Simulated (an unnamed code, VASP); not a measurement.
**SmS in two plane-wave programs**

Wanted: the spread between two codes on one cell, functional and k mesh.

Calculated with the unnamed code; plane waves, with VASP 6.6.1 beside it; zone-centre phonons at LDA, DFT+U and zone-centre phonons at PBEsol, DFT+U.

The database entry behind the starting cell differs from later determinations by our own check (inexact against later determinations), so it need not match the best structure at ambient conditions.

In doubt: a part-filled 4f shell, where there is one, can sit in one of many states, so energies may not be the lowest and differences between runs may mislead; derivatives with an open 4f shell can jump between states, which bears on forces and vibrations.

## Step 1: Set-up

It takes space group Fm-3m (No. 225, cubic). The conventional cell has a = 5.880 Å, b = 5.880 Å, c = 5.880 Å, α = 90.00°, β = 90.00°, γ = 90.00°. Nearest to Sm lie 6 S at 2.94 Å. Nearest to S lie 6 Sm at 2.94 Å. Farther neighbours and most contacts between anions are not listed.

## Step 2: unnamed code: zone-centre phonons, LDA, DFT+U

The unnamed code runs on its default PAW (the set named soft_2) files.

Second derivatives magnify differences that forces hide, and they need a tight electronic threshold.

Contents of input.yaml:

```yaml
crystal:
  lattice:
    - [0.0, 2.94, 2.94]
    - [2.94, 0.0, 2.94]
    - [2.94, 2.94, 0.0]
  atoms:
    - { symbol: Sm, position: [0.5, 0.5, 0.5], spin: 5.0 }
    - { symbol: S, position: [0.0, 0.0, 0.0] }
hamiltonian:
  xc: lda
  pseudopotentials: { kind: paw }
  hubbard: { sites: [{ species: Sm, l: f, u_eff: 6.0 }] }
magnetization:
  spin_polarized: true
kpoints:
  mp_grid: { grid: [10, 10, 10] }
scf:
  occupations: { method: methfessel_paxton, width: 0.15 }
phonons:
  method: dfpt
  qpoints: [[0, 0, 0]]
```

The run is started by

```
$ dft run input.yaml --threads 4 --pin off --max-ram 9216MiB --backend cpu --events-out ev --progress --plain --runs-dir out
```

Numbers of over 12 decimals in the logs are rounded to 6 here.

The program printed:

```text
Sm: projections on atomic orbitals take those of the free atom [Kr 4d10] 4f6 5s2 5p6 5d0 6s2, of charge +0.00 (hamiltonian.pseudopotentials.projection_atoms); the dataset's partial waves leave at most 1.0e-3 of an orbital's norm unspanned inside its sphere
S: projections on atomic orbitals take those of the free atom [Ne] 3s2 3p4, of charge +0.00 (hamiltonian.pseudopotentials.projection_atoms); the dataset's partial waves leave at most 1.6e-7 of an orbital's norm unspanned inside its sphere
band count auto-derived: 19, from the close of a first SCF at 18 (N_el = 22.0; filled up to band 11; 18 by the electrons, moments and atoms)
Engine: dft, x86_64-unknown-linux-gnu
Pseudopotentials: kind: paw
Pseudopotential: Sm, paw, valence charge 16, recommended cutoff 420 eV (normal), Sm.paw
Pseudopotential: S, paw, valence charge 6, recommended cutoff 420 eV (normal), S.paw
Functional definition: SPW92
  exchange = slater_x
  correlation = pw_c
Crystal: 2 atoms, lattice volume = 50.824 Å³
Basis set: ecut = 420 eV, 965 PW (Γ), exchange–correlation on 60×60×60 points (8 copies of the dense FFT grid, shifted against one another)
Bands: 22, of which v1, the nominal top of the filled ones, is band 11 counted from 1 (10 counted from 0)
Symmetry: 48 space group operations
Space group: Fm-3m (ITA 225), of the structure as read, at distance tolerance 3.7e-5 Å
Magnetic group: BNS 225.116 (UNI 1618), of the structure as read, at distance tolerance 3.7e-5 Å
k-points: 47 of 1000
Non-local potential: Sm, projectors of the file, l = 0: 3, l = 1: 2, l = 2: 2, l = 3: 3
Non-local potential: S, projectors of the file, l = 0: 2, l = 1: 2, l = 2: 2
PAW form: soft (Blöchl's): semilocal exchange-correlation on the pseudo side does not see the compensation charge
PAW frozen core: Sm, regenerated for the run's functional, and the local potential with it (the file was generated under x = pbe(κ = 0.804, μ = 0.219515), c = pbe(β = 0.066725))
PAW frozen core: S, regenerated for the run's functional, and the local potential with it (the file was generated under x = pbe(κ = 0.804, μ = 0.219515), c = pbe(β = 0.066725))
PAW one-centre angular grid: Sm, 590 points (default); XC on 64 Gauss nodes
PAW one-centre angular grid: S, 110 points (default); XC on 64 Gauss nodes
Initial density: superposition of atomic densities (chi_scale 0.1, normalization cell, long waves kept (reshape's long-wave potential 0.00 eV rms))
Initial wavefunctions: pseudopotential atomic-orbital guess
Functional: x = slater, c = lda
Symmetry: 12 space group operations
k-points: 116 of 1000
Initial density: handed on by an earlier stage of this run
SCF 1 converged in 5 iterations: F = -8921.642462 eV  dr2 = 9.38e-8
  greatest PAW one-centre occupation: 0.990 electrons in one spin orbital (limit 2), on the Sm atom at site 0 (counted from 0), in its partial waves of l = 0
Bands: 19, of which v1, the nominal top of the filled ones, is band 11 counted from 1 (10 counted from 0)
k-points: 282 of 1000 (irreducible under 2 space group operations, time reversal used)
Initial density: read from a saved state, or passed on in memory by an earlier SCF of this step, an earlier step, the calling program or the single point that the run made first
Stability of the state it starts from, as read at its close in the collinear treatment: not read, because cold or Methfessel-Paxton smearing, or corrected tetrahedra, fill the levels in a way that the test cannot read (fill_not_monotonic); nothing settles its magnetic order
Starting moments: Σ|m| = 5 μB on 1 of 2 sites; this step starts from the density that it was given
iter 1 solved again at ethr=3.85e-8 eV; its pass at ethr=3.10e-3 eV (dr2=8.47e-6 eV) is discarded
SCF iter   1: F=—  HF=-8921.642462 eV  |F-HF|=—  |Δ(HF+E_count)|=         —  Δρ=1.44e-5 (↑1.44e-5 ↓9.05e-6)  dr2=9.56e-8  dr2_m=4.56e-8  M=6.000 μB ∫|m|=6.118 μB  β_m=0.30  ethr=3.85e-8  ⟨swp⟩=3.2  Hψ=84011  notcnv=0
preconditioner: auto → none  [insulator: Δε(μ)=0.103 eV  Ē_g=13.386 eV  σ=0.150 eV  W_gap=0.52  n_scr=14 (ndim 8)  ℏωp=23.3 eV  f_vac=0.000  D(μ)=0.05/eV (n_scr^D=0)  ε∞_Penn≈4.0]
SCF iter   2: F=—  HF=-8921.642462 eV  |F-HF|=—  |Δ(HF+E_count)|=   6.98e-8  S|Δr|=    0.00e0  Δρ=9.29e-6 (↑9.29e-6 ↓6.30e-6)  dr2=1.53e-8  dr2_m=2.45e-8  M=6.000 μB ∫|m|=6.118 μB  β_m=0.43  ethr=4.35e-10  ⟨swp⟩=2.3  Hψ=16172  notcnv=0
SCF iter   3: F=—  HF=-8921.642462 eV  |F-HF|=—  |Δ(HF+E_count)|=   2.75e-8  S|Δr|=    0.00e0  Δρ=6.07e-6 (↑6.07e-6 ↓3.63e-6)  dr2=4.93e-9  dr2_m=9.64e-9  M=6.000 μB ∫|m|=6.118 μB  β_m=0.72  ethr=6.93e-11  ⟨swp⟩=2.3  Hψ=15715  notcnv=0
SCF iter   4: F=—  HF=-8921.642462 eV  |F-HF|=—  |Δ(HF+E_count)|=   6.37e-8  S|Δr|=    0.00e0  Δρ=3.24e-6 (↑3.24e-6 ↓7.77e-7)  dr2=1.21e-9  dr2_m=1.71e-9  M=6.000 μB ∫|m|=6.118 μB  β_m=0.86  ethr=2.24e-11  ⟨swp⟩=2.0  Hψ=16920  notcnv=0
SCF iter   5: F=—  HF=-8921.642462 eV  |F-HF|=—  |Δ(HF+E_count)|=   6.02e-8  S|Δr|=    0.00e0  Δρ=1.45e-6 (↑1.45e-6 ↓9.70e-7)  dr2=2.03e-10  dr2_m=6.02e-10  M=6.000 μB ∫|m|=6.118 μB  β_m=0.93  ethr=5.52e-12  ⟨swp⟩=3.1  Hψ=19222  notcnv=0
SCF iter   6: F=—  HF=-8921.642462 eV  |F-HF|=—  |Δ(HF+E_count)|=   1.50e-8  S|Δr|=    0.00e0  Δρ=4.81e-7 (↑4.54e-7 ↓4.81e-7)  dr2=7.29e-10  dr2_m=4.14e-12  M=6.000 μB ∫|m|=6.118 μB  β_m=0.73  ethr=1.00e-12  ⟨swp⟩=3.1  Hψ=21642  notcnv=0
SCF iter   7: F=—  HF=-8921.642462 eV  |F-HF|=—  |Δ(HF+E_count)|=  1.22e-10  S|Δr|=    0.00e0  Δρ=1.46e-7 (↑1.46e-7 ↓6.15e-8)  dr2=1.75e-11  dr2_m=2.56e-12  M=6.000 μB ∫|m|=6.118 μB  β_m=0.71  ethr=1.00e-12  ⟨swp⟩=2.2  Hψ=17046  notcnv=0
SCF iter   8: F=-8921.642462 eV  HF=-8921.642462 eV  |F-HF|=1.82e-12  |Δ(HF+E_count)|=  2.00e-11  S|Δr|=    0.00e0  Δρ=3.25e-8 (↑3.25e-8 ↓1.90e-8)  dr2=2.40e-13  dr2_m=2.51e-13  M=6.000 μB ∫|m|=6.118 μB  ethr=1.00e-12  ⟨swp⟩=5.8  Hψ=41474  notcnv=0
SCF 2 converged in 8 iterations: F = -8921.642462 eV  dr2 = 2.40e-13
this state was not tested for a lower state beside it, because cold or Methfessel-Paxton smearing, or corrected tetrahedra, fill the levels in a way that the test cannot read (fill_not_monotonic; see scf.lower_state_search)
DFPT response loops at Γ: preconditioner auto → Kerker (q_TF=auto, 2.373 Å⁻¹) (partly filled bands, converged f_vac=0.000); β = 1.00, the filter's whole step (`scf.mixing.beta` (0.30) is not read by the response loops under this deck's `scf.mixing.preconditioner`; to damp them name `kerker` or `kerker_dos`, under which they read `scf.mixing.beta`, and type it under 1.00, their step now; both keys bind the ground state too); Broyden in place of MSR1
SCF converged after 8 iterations
Magnetization: 6.0000 μB (14.0000 up, 8.0000 down)
Absolute magnetization: 6.1184 μB (∫|ρ↑−ρ↓|, with the PAW one-centre terms)
Spin contamination: 0.0083 ħ² per cell (⟨S²⟩ above its minimum at these occupations)
Per-site moments (μB) at R_I (Å): [(5.816227, 1.21275), (-0.053821, 1.21275)]
Free energy (F): -8921.642462 eV
Harris-Foulkes:  -8921.642462 eV  (|F-HF|=1.82e-12)
Internal energy: -8921.642643 eV  (E = F + TS)
E sigma→0 (E₀):  -8921.642507 eV
Entropy (-TS):   0.000181 eV (0.091 meV/atom)
Fermi energy:    9.584484 eV
--- Per-component energies (eV) ---
  E_band       = -12.558752
  E_kinetic    = 438.857078
  E_local      = -1709.547195  (includes V_loc(G=0)·N_el)
  E_nonlocal   = 451.208789
  E_hartree    = 669.427743
  E_xc         = -269.341794
  E_vxc        = -277.810692  (∫ρ·V_xc dr)
  E_hubbard    = 0.226341  (on-site DFT+U / exact-exchange correction)
  E_vhub       = -17.455499  (the Hubbard potential's part of the band-sum identity)
  E_paw        = -6608.143038  (= ΣΔE_a)
  E_vpaw       = -236.666743  (= ΣTr[D̂ρ^β])
  E_aug_tail   = 0.000001  (compensation charges beyond the density's cutoff)
  E_ewald      = -1895.473871
  E_core_change = 1.143303  (= ΣΔE_core)
  E_smearing   = 0.000181  (= −TS)
  E_closure    = 0.000000  (closes the sum)
  Σ components = -8921.642462   (vs F -8921.642462, Δ=0.00e0)
--- Band table (eV; the first three rows and the last of 564) ---
  k-point 0 ↑: bands = [... 7 lower, 7.9791, 8.5631, 8.5929, 8.7129, 8.7129, 9.6643, 9.6643, 11.5737, ... 4 higher]
  k-point 1 ↑: bands = [... 7 lower, 7.7654, 8.5642, 8.5714, 8.6827, 8.7073, 9.3874, 9.4545, 11.6536, ... 4 higher]
  k-point 2 ↑: bands = [... 7 lower, 7.3390, 8.5180, 8.5636, 8.6224, 8.6898, 9.0438, 9.1104, 11.8767, ... 4 higher]
  k-point 281 ↓: bands = [... 7 lower, 7.0546, 12.3391, 13.9219, 15.6957, 15.9301, 16.0384, 17.3642, 17.7352, ... 4 higher]
Occupation matrices written to <dir>
--- Phonons (Γ-DFPT): 2 representative perturbations + reference, on 282 of 1000 k-points (Σ response iterations 13) ---
  k mesh reduced under 2 symmetry operations, with k and −k counted as one. Each operation leaves every solved perturbation unchanged. A smaller set is not considered because the run has a Hubbard term
  ASR residual: 3.056e-5 → 0.000e0 eV/Å²; symmetrization residual: 2.760e-6 eV/Å²
  ASR residual per site (eV/Å²): 3.06e-5 1.53e-5
  Γ frequencies (cm⁻¹): 0.00 0.00 0.00 173.58 173.58 180.65
  non-analytic LO–TO correction: not included (Born effective charges unavailable; polar crystals: no LO–TO splitting at Γ)
--- Phonons (arbitrary-q DFPT): 1 explicit q-point ---
  q = [0, 0, 0] (of the zone-centre solve; hermiticity 1.83e-6, symmetrization 1.99e-13): -0.00 0.00 0.00 173.58 173.58 180.65
  sum rule: each row above includes the acoustic sum rule's correction from the zone centre's row sums; it moved no ω² by more than (0.36 cm⁻¹)²
```

Run time: 50 s. Hardware: 4 threads of Intel Xeon 6975P-C (Granite Rapids), shared host; peak memory 1.6 GiB.

(Part 1 of 3 ends here.)

[Lines on the potential files, build, host, timing and source positions are cut from VASP's logs without a mark.]

[Logs are printed without paths, hosts, clocks, repeated set-up lines and the standing remarks that a program may print on its own settings, such as how far it seeks lower states.]

[Hosts, paths, dates, database ids (printed as entryN), source tags and the programs' standing remarks are cut or masked in the printed files.]
